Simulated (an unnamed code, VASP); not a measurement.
# Cross-check of ZnO (zincite) between VASP and the unnamed code

One calculation is typed for both programs; each brings its own data sets. How far apart do they land? The structure shown is the end of the unnamed-code relaxation below.

Program: the unnamed code. Level of theory: plane waves, with VASP 6.6.1 beside it; PBE. Results are calculated unless marked as measured.

**1. Set-up**

Symmetry: P6_3mc, No. 186, hexagonal system. The conventional cell has a = 3.225 Å, b = 3.225 Å, c = 5.204 Å, α = 90.00°, β = 90.00°, γ = 120.00°. Nearest to Zn lie 4 O at 1.97 Å. O has 4 Zn at 1.97 Å nearest. Farther neighbours and most contacts between anions are not listed.

**2. The unnamed code: relaxation, PBE**

The unnamed code runs on its default PAW (the set named soft_2) files.

This run makes the geometry at which the two programs are then compared.

Input file input.yaml:

```yaml
crystal:
  lattice:
    - [3.2329793869, 0.0, 0.0]
    - [-1.6164896934, 2.7998422789, 0.0]
    - [0.0, 0.0, 5.1795492168]
  atoms:
    - { symbol: Zn, position: [0.3333333333, 0.6666666667, 0.4989844649] }
    - { symbol: Zn, position: [0.6666666667, 0.3333333333, -0.0010155351] }
    - { symbol: O, position: [0.6666666667, 0.3333333333, 0.3800255351] }
    - { symbol: O, position: [0.3333333333, 0.6666666667, 0.8800255351] }
kpoints:
  mp_grid: { grid: [9, 9, 6] }
hamiltonian:
  xc: pbe
scf:
  occupations: { method: fixed }
output:
  forces: true
  stress: true
  eigenvalues: true
  write_density: true
  write_potential: true
  elf: true
  volumetric_format: npy
relax:
  adjacent_minimum: "off"
  f_tol: 0.001
  max_steps: 60
  cell: { stress_tol: 0.01, fix: [volume] }
```

Command:

```
dft run input.yaml --threads 4 --pin off --max-ram 16384MiB --backend cpu --events-out ev --progress --plain --runs-dir out
```

Numbers of over 12 decimals in the logs are rounded to 6 here.

The log of the run:

```text
Engine: dft, x86_64-unknown-linux-gnu
Pseudopotentials: kind: paw
Pseudopotential: Zn, paw, valence charge 12, recommended cutoff 420 eV (normal), Zn.paw
Pseudopotential: O, paw, valence charge 6, recommended cutoff 420 eV (normal), O.paw
Functional definition: PBE
  parameter kappa = 0.804
  parameter beta = 0.066725
  exchange = pbe_x(kappa = kappa, mu = beta*pi^2/3)
  correlation = pbe_c(beta = beta)
Crystal: 4 atoms, lattice volume = 46.884 Å³
Basis set: ecut = 420 eV, 941 PW (Γ), exchange–correlation on 48×48×72 points (8 copies of the dense FFT grid, shifted against one another)
Bands: 22, of which v1, the nominal top of the filled ones, is band 18 counted from 1 (17 counted from 0)
Symmetry: 12 space group operations
Space group: P63mc (ITA 186), of the structure as read, at distance tolerance 3.6e-5 Å
k-points: 48 of 486 (time reversal used)
Non-local potential: Zn, projectors of the file, l = 0: 2, l = 1: 2, l = 2: 3, l = 3: 1
Non-local potential: O, projectors of the file, l = 0: 2, l = 1: 2, l = 2: 1
PAW form: soft (Blöchl's): semilocal exchange-correlation on the pseudo side does not see the compensation charge
PAW one-centre angular grid: Zn, 590 points (default); XC on 64 Gauss nodes
PAW one-centre angular grid: O, 110 points (default); XC on 64 Gauss nodes
Initial density: superposition of atomic densities (neutral atoms: chi_scale 0, normalization atom), corrected by the library's trained network
Initial wavefunctions: pseudopotential atomic-orbital guess
Functional: x = pbe(κ = 0.804, μ = 0.219515), c = pbe(β = 0.066725)
SCF iter   1: F=—  HF=-7773.638778 eV  |F-HF|=—  |Δ(HF+E_count)|=         —  Δρ=7.15e-4  dr2=7.67e-5  ethr=1.77e-3  ⟨swp⟩=5.2  Hψ=4239  notcnv=0  defer=87
preconditioner: auto → Resta (q_TF=auto, 2.611 Å⁻¹)  ε∞=7.5  [insulator: Δε(μ)=0.828 eV  Ē_g=12.798 eV  n_scr=22 (ndim 8)  ℏωp=32.5 eV  f_vac=0.032  ε∞_Penn≈7.5]
SCF iter   2: F=—  HF=-7773.640049 eV  |F-HF|=—  |Δ(HF+E_count)|=   1.27e-3  Δρ=4.15e-4  dr2=2.76e-5  ethr=2.13e-7  ⟨swp⟩=2.8  Hψ=2749  notcnv=0  defer=94
SCF iter   3: F=—  HF=-7773.640128 eV  |F-HF|=—  |Δ(HF+E_count)|=   7.90e-5  Δρ=2.41e-4  dr2=1.23e-5  ethr=7.68e-8  ⟨swp⟩=2.0  Hψ=1825  notcnv=0  defer=94
SCF iter   4: F=—  HF=-7773.640165 eV  |F-HF|=—  |Δ(HF+E_count)|=   3.68e-5  Δρ=1.17e-4  dr2=2.98e-6  ethr=3.42e-8  ⟨swp⟩=2.0  Hψ=1808  notcnv=0  defer=94
SCF iter   5: F=—  HF=-7773.640174 eV  |F-HF|=—  |Δ(HF+E_count)|=   8.52e-6  Δρ=3.19e-5  dr2=3.29e-7  ethr=8.29e-9  ⟨swp⟩=2.0  Hψ=1830  notcnv=0  defer=94
SCF iter   6: F=-7773.640174 eV  HF=-7773.640174 eV  |F-HF|=5.98e-8  |Δ(HF+E_count)|=   5.16e-7  Δρ=1.36e-5  dr2=6.93e-8  ethr=2.78e-10  ⟨swp⟩=11.1  Hψ=8339  notcnv=0
SCF 1 converged in 6 iterations: F = -7773.640174 eV  dr2 = 6.93e-8
  greatest PAW one-centre occupation: 0.987 electrons in one spin orbital (limit 2), on the Zn atom at site 1 (counted from 0), in its partial waves of l = 2
relax step   1: F+E_penalty+E_count = -7773.64017413 eV  Δ(F+E_penalty+E_count) = +0.000e0 eV  max|allowed force component| = 1.218e-3 eV/Å  Δτ_max = 0.0000 Å  P = +7.243 GPa  Ω = 46.884 Å³  fix = [volume]  reactions: volume +7.243 GPa  (6 SCF iters, dr2 threshold 1.00e-7 eV, accepted)
[...]
relax step   2: F+E_penalty+E_count = -7773.64043903 eV  Δ(F+E_penalty+E_count) = -2.649e-4 eV  max|allowed force component| = 6.630e-3 eV/Å  Δτ_max = 0.0013 Å  P = +7.248 GPa  Ω = 46.884 Å³  fix = [volume]  reactions: volume +7.248 GPa  (3 SCF iters, dr2 threshold 4.00e-7 eV, accepted)
[...]
relax step   6: F+E_penalty+E_count = -7773.64052473 eV  Δ(F+E_penalty+E_count) = +8.097e-5 eV  max|allowed force component| = 2.109e-4 eV/Å  Δτ_max = 0.0000 Å  P = +7.251 GPa  Ω = 46.884 Å³  fix = [volume]  reactions: volume +7.251 GPa  stress off target by 4.28e-2 GPa on what of the cell is left free  SCF on the basis re-selected at this cell (its energy is not comparable with the rows above)  (7 SCF iters)
[...]
relax step   7: F+E_penalty+E_count = -7773.64052688 eV  Δ(F+E_penalty+E_count) = -2.152e-6 eV  max|allowed force component| = 1.011e-5 eV/Å  Δτ_max = 0.0004 Å  P = +7.251 GPa  Ω = 46.884 Å³  energy of the carried Pulay correction = -1.348e-6 eV  fix = [volume]  reactions: volume +7.251 GPa  (5 SCF iters, dr2 threshold 4.57e-9 eV, accepted)
[...]
relax step   8: F+E_penalty+E_count = -7773.64054678 eV  Δ(F+E_penalty+E_count) = -1.989e-5 eV  max|allowed force component| = 2.954e-5 eV/Å  Δτ_max = 0.0000 Å  P = +7.251 GPa  Ω = 46.884 Å³  fix = [volume]  reactions: volume +7.251 GPa  stress off target by 4.91e-3 GPa on what of the cell is left free  SCF on the basis re-selected at this cell (its energy is not comparable with the rows above)  (7 SCF iters)
basis re-selected at this cell: Δ(F+E_penalty+E_count) = -1.989e-5 eV, ΔP = -0.000 GPa vs the last step (what re-selecting the basis moved, of the pressure what is left beyond the Pulay correction that the steps carried, after the strain that the cell walked since its last selection, with what the two solves' SCF thresholds leave and, on support functions, any second-order correction that the steps lacked; it is no m [...]
SCF converged after 7 iterations
Free energy (F): -7773.640547 eV
Harris-Foulkes:  -7773.640547 eV  (|F-HF|=1.82e-12)
Internal energy: -7773.640547 eV  (E = F + TS)
E sigma→0 (E₀):  -7773.640547 eV
Fermi energy:    7.458865 eV
--- Per-component energies (eV) ---
  E_band       = 72.034888
  E_kinetic    = 612.826231
  E_local      = -3980.114024  (includes V_loc(G=0)·N_el)
  E_nonlocal   = 1335.484979
  E_hartree    = 1636.724651
  E_xc         = -420.380154
  E_vxc        = -290.439497  (∫ρ·V_xc dr)
  E_paw        = -3980.437319  (= ΣΔE_a)
  E_vpaw       = -879.176404  (= ΣTr[D̂ρ^β])
  E_aug_tail   = 0.004248  (compensation charges beyond the density's cutoff)
  E_ewald      = -2977.749159
  E_smearing   = -0.000000  (= −TS)
  E_closure    = -0.000000  (closes the sum)
  Σ components = -7773.640547   (vs F -7773.640547, Δ=0.00e0)
--- Forces (eV/Å), atoms counted from 1 ---
  atom   1  Zn    -0.00000000    -0.00000000    -0.00002924
  atom   2  Zn     0.00000000     0.00000000    -0.00002924
  atom   3  O     -0.00000000     0.00000000     0.00002984
  atom   4  O      0.00000000     0.00000000     0.00002984
  max |Σ_I F_I| component: 1.20e-6 eV/Å
--- Stress (GPa, compression-positive) ---
        7.248915      -0.000000       0.000000
       -0.000000       7.248915      -0.000000
        0.000000      -0.000000       7.256275
  P = ⅓ Tr σ = 7.2514 GPa (72.514 kbar)
--- Band table (eV; the first three rows and the last of 48) ---
  k-point 0: bands = [... 14 lower, 6.6495, 7.3637, 7.4589, 7.4589, 8.2754, 12.7606, 15.7025, 20.4716]
  k-point 1: bands = [... 14 lower, 6.7048, 6.8114, 7.4065, 7.4065, 8.9171, 12.5142, 15.9218, 20.4750]
  k-point 2: bands = [... 14 lower, 6.8550, 6.8550, 7.2606, 7.2606, 9.9249, 11.8606, 16.5549, 19.0075]
  k-point 47: bands = [... 14 lower, 4.7275, 4.7275, 6.1766, 6.1766, 15.4961, 15.4961, 15.5321, 15.5321]
--- Relaxed structure (6 steps of the walk, 6 accepted, 2 SCFs on fresh bases) ---
  F+E_penalty+E_count = -7773.64054678 eV   max|allowed force component| = 2.954e-5 eV/Å   (the final SCF, on the basis selected at the relaxed cell)
  cell:  # Å, volume = 46.8844 Å³
    - [3.225311, -2.8798950945179373e-11, 6.0449814509627835e-19]
    - [-1.612655, 2.793201, -4.787661442140258e-19]
    - [9.684651583939325e-19, -3.2654655842663135e-19, 5.204209]
  atoms:
    - { symbol: Zn, position: [0.333333, 0.666667, 0.499955] }
    - { symbol: Zn, position: [0.666667, 0.333333, -4.486510652174274e-5] }
    - { symbol: O, position: [0.666667, 0.333333, 0.379055] }
    - { symbol: O, position: [0.333333, 0.666667, 0.879055] }
```

Run time: 5.8 s. Hardware: 4 threads of Intel Xeon 6975P-C (Granite Rapids), shared host; peak memory 0.45 GiB.

**3. VASP: single point, PBE, pair 1**

The same cell, functional and mesh now go to VASP, with its own data sets.

Lines of VASP's logs that name or quote its potential files are left out.

Input file INCAR:

```
SYSTEM = ZnO
PREC = Accurate
ENCUT = 600
EDIFF = 1E-06
NELM = 120
ISMEAR = 0
SIGMA = 0.01
LREAL = .FALSE.
ALGO = Normal
GGA = PE
NBANDS = 24
LORBIT = 11
LWAVE = .FALSE.
LCHARG = .FALSE.
ISIF = 2
LASPH = .TRUE.
GGA_COMPAT = .FALSE.
EFERMI = MIDGAP
```

Input file POSCAR:

```
ZnO
1.0
    3.2253108081      0.0000000000      0.0000000000
   -1.6126554040      2.7932010949      0.0000000000
    0.0000000000      0.0000000000      5.2042085460
Zn O
2 2
Direct
    0.3333333333      0.6666666667      0.4999551349
    0.6666666667      0.3333333333      0.9999551349
    0.6666666667      0.3333333333      0.3790548651
    0.3333333333      0.6666666667      0.8790548651
```

Input file KPOINTS:

```
Automatic mesh
0
Gamma
9 9 6
0 0 0
```

The projector-augmented-wave data sets are Zn and O (PBE family, release 64).

Command:

```
mpirun -np 1 vasp_std
```

The log of the run:

```text
[banner, memory and clock lines left out]
running    1 mpi-ranks, on    1 nodes
 distrk:  each k-point on    1 cores,    1 groups
 distr:  one band on    1 cores,    1 groups

 POSCAR found type information on POSCAR ZnO
 POSCAR found :  2 types and       4 ions
 LDA part: xc-table for (Slater+PW92), standard interpolation
 POSCAR, INCAR and KPOINTS ok, starting setup
 FFT: planning ... GRIDC
 FFT: planning ... GRID_SOFT
 FFT: planning ... GRID
 WAVECAR not read
 entering main loop
       N       E                     dE             d eps       ncg     rms          rms(c)
DAV:   1     0.302667077184E+03    0.30267E+03   -0.20133E+04  2328   0.242E+03
DAV:   2     0.843568515972E+01   -0.29423E+03   -0.27923E+03  2496   0.454E+02
DAV:   3    -0.205803757149E+02   -0.29016E+02   -0.28789E+02  2672   0.147E+02
DAV:   4    -0.210340014747E+02   -0.45363E+00   -0.45341E+00  2616   0.192E+01
DAV:   5    -0.210368255058E+02   -0.28240E-02   -0.28240E-02  2688   0.144E+00    0.151E+01
DAV:   6    -0.176442071629E+02    0.33926E+01   -0.88964E+00  3904   0.664E+01    0.932E+00
DAV:   7    -0.178295748887E+02   -0.18537E+00   -0.27444E+00  2368   0.181E+01    0.551E+00
DAV:   8    -0.178448362016E+02   -0.15261E-01   -0.60156E-01  3488   0.808E+00    0.166E+00
DAV:   9    -0.177918985425E+02    0.52938E-01   -0.12944E-01  3568   0.688E+00    0.308E-01
DAV:  10    -0.177950258588E+02   -0.31273E-02   -0.45034E-02  2344   0.149E+00    0.151E-01
DAV:  11    -0.177949823570E+02    0.43502E-04   -0.10318E-03  3296   0.394E-01    0.317E-02
DAV:  12    -0.177950401094E+02   -0.57752E-04   -0.92914E-05  2744   0.146E-01    0.312E-02
DAV:  13    -0.177950349746E+02    0.51348E-05   -0.25354E-05  3152   0.116E-01    0.105E-02
DAV:  14    -0.177950345326E+02    0.44196E-06   -0.10565E-05  2648   0.391E-02    0.397E-03
DAV:  15    -0.177950340195E+02    0.51310E-06   -0.11518E-06  1608   0.104E-02
   1 F= -.17795034E+02 E0= -.17795034E+02  d E =0.000000E+00
```

OUTCAR, selected parts (step 3):

```text
ion  position               nearest neighbor table
   1  0.333  0.667  0.500-   3 1.97   3 1.97   3 1.97   4 1.97
   2  0.667  0.333  1.000-   4 1.97   4 1.97   4 1.97   3 1.97
   3  0.667  0.333  0.379-   1 1.97   1 1.97   1 1.97   2 1.97
   4  0.333  0.667  0.879-   2 1.97   2 1.97   2 1.97   1 1.97

  LATTYP: Found a hexagonal cell.
 ALAT       =     3.2253108081
 C/A-ratio  =     1.6135525708

 Subroutine GETGRP returns: Found 12 space group operations
 (whereof  6 operations were pure point group operations)

The static configuration has the point symmetry C_3v.
 The point group associated with its full space group is C_6v.

 Found     48 irreducible k-points:

   k-points           NKPTS =     48   k-points in BZ     NKDIM =     48   number of bands    NBANDS=     24

   dimension x,y,z NGX =    28 NGY =   28 NGZ =   42
   dimension x,y,z NGXF=    56 NGYF=   56 NGZF=   84

   ENCUT  =  600.0 eV  44.10 Ry    6.64 a.u.   6.44  6.44 10.39*2*pi/ulx,y,z

   NELECT =      36.0000    total number of electrons

 k-points in reciprocal lattice and weights: Automatic mesh
   0.00000000  0.00000000  0.00000000       0.002
   0.11111111  0.00000000  0.00000000       0.012
   0.22222222  0.00000000  0.00000000       0.012
   0.33333333  0.00000000  0.00000000       0.012
   0.44444444  0.00000000  0.00000000       0.012
   0.11111111  0.11111111  0.00000000       0.012
   0.22222222  0.11111111  0.00000000       0.025
   0.33333333  0.11111111  0.00000000       0.025
   0.44444444  0.11111111  0.00000000       0.012
[...]
0.33333333  0.22222222  0.50000000       0.025
   0.33333333  0.33333333  0.50000000       0.004

 average (electrostatic) potential at core
       1 -35.6858       2 -35.6858       3 -73.0634       4 -73.0634

 E-fermi :   1.7471

 k-point     1 :       0.0000    0.0000    0.0000
  band No.  band energies     occupation
    ...
     14       0.5349      2.00000
     15       0.5349      2.00000
     16       1.2516      2.00000
     17       1.3457      2.00000
     18       1.3457      2.00000
     19       2.1484      0.00000
     20       6.6277      0.00000
     21       9.5873      0.00000
     22      14.3311      0.00000
     23      14.3311      0.00000
    ...

 k-point     2 :       0.1111    0.0000    0.0000
  band No.  band energies     occupation
    ...
     14       0.0866      2.00000
     15       0.3680      2.00000
     16       0.6509      2.00000
     17       1.1685      2.00000
     18       1.2556      2.00000
     19       3.0082      0.00000
     20       7.1371      0.00000
     21       9.5795      0.00000
     22      13.1346      0.00000
     23      14.4524      0.00000
    ...

 k-point     3 :       0.2222    0.0000    0.0000
  band No.  band energies     occupation
    ...
     14      -0.9167      2.00000
     15      -0.1740      2.00000
     16      -0.0543      2.00000
     17       0.9118      2.00000
     18       1.0157      2.00000
     19       4.2915      0.00000
     20       8.2085      0.00000
     21       9.5373      0.00000
     22      11.4193      0.00000
     23      13.3316      0.00000
    ...

  Total        2.4021575      2.4021575      2.3999316      0.0000000     -0.0000000      0.0000000
  in kB       82.0887395     82.0887395     82.0126738      0.0000000     -0.0000000      0.0000000
  external PRESSURE =      82.0633843 kB  Pullay stress =       0.0000000 kB

  energy-cutoff  :      600.00
  volume of cell :       46.88
      direct lattice vectors                 reciprocal lattice vectors
     3.225310808  0.000000000  0.000000000     0.310047639  0.179006088  0.000000000
    -1.612655404  2.793201095  0.000000000     0.000000000  0.358012175  0.000000000
     0.000000000  0.000000000  5.204208546     0.000000000  0.000000000  0.192152177

 POSITION                                       TOTAL-FORCE (eV/Angst)
 -----------------------------------------------------------------------------------
     -0.00000      1.86213      2.60187        -0.000000     -0.000000      0.000710
      1.61266      0.93107      5.20398         0.000000      0.000000      0.000710
      1.61266      0.93107      1.97268        -0.000000      0.000000     -0.000710
     -0.00000      1.86213      4.57478         0.000000     -0.000000     -0.000710
 -----------------------------------------------------------------------------------
    total drift:                               -0.000000     -0.000000     -0.001179

  FREE ENERGIE OF THE ION-ELECTRON SYSTEM (eV)
  ---------------------------------------------------
  free  energy   TOTEN  =       -17.7950340195 eV

  energy  without entropy=      -17.7950340195  energy(sigma->0) =      -17.79503402

 total charge
# of ion       s       p       d       tot
------------------------------------------
    1        0.462   0.502   9.910  10.874
    2        0.462   0.502   9.910  10.874
    3        1.546   3.470   0.000   5.016
    4        1.546   3.470   0.000   5.016
--------------------------------------------------
tot          4.016   7.943  19.820  31.779

[... 3 further parts left out ...]
```

The run ends at a pressure of 8.21 GPa, with forces up to 7.1e-4 eV/Å.

(Part 1 of 2 ends here.)

[Lines on the potential files, build, host, timing and source positions are cut from VASP's logs without a mark.]

[Logs are printed without paths, hosts, clocks, repeated set-up lines and the standing remarks that a program may print on its own settings, such as how far it seeks lower states.]

[Hosts, paths, dates, database ids (printed as entryN), source tags and the programs' standing remarks are cut or masked in the printed files.]

[VASP runs that did not converge can be left out without a line of their own.]
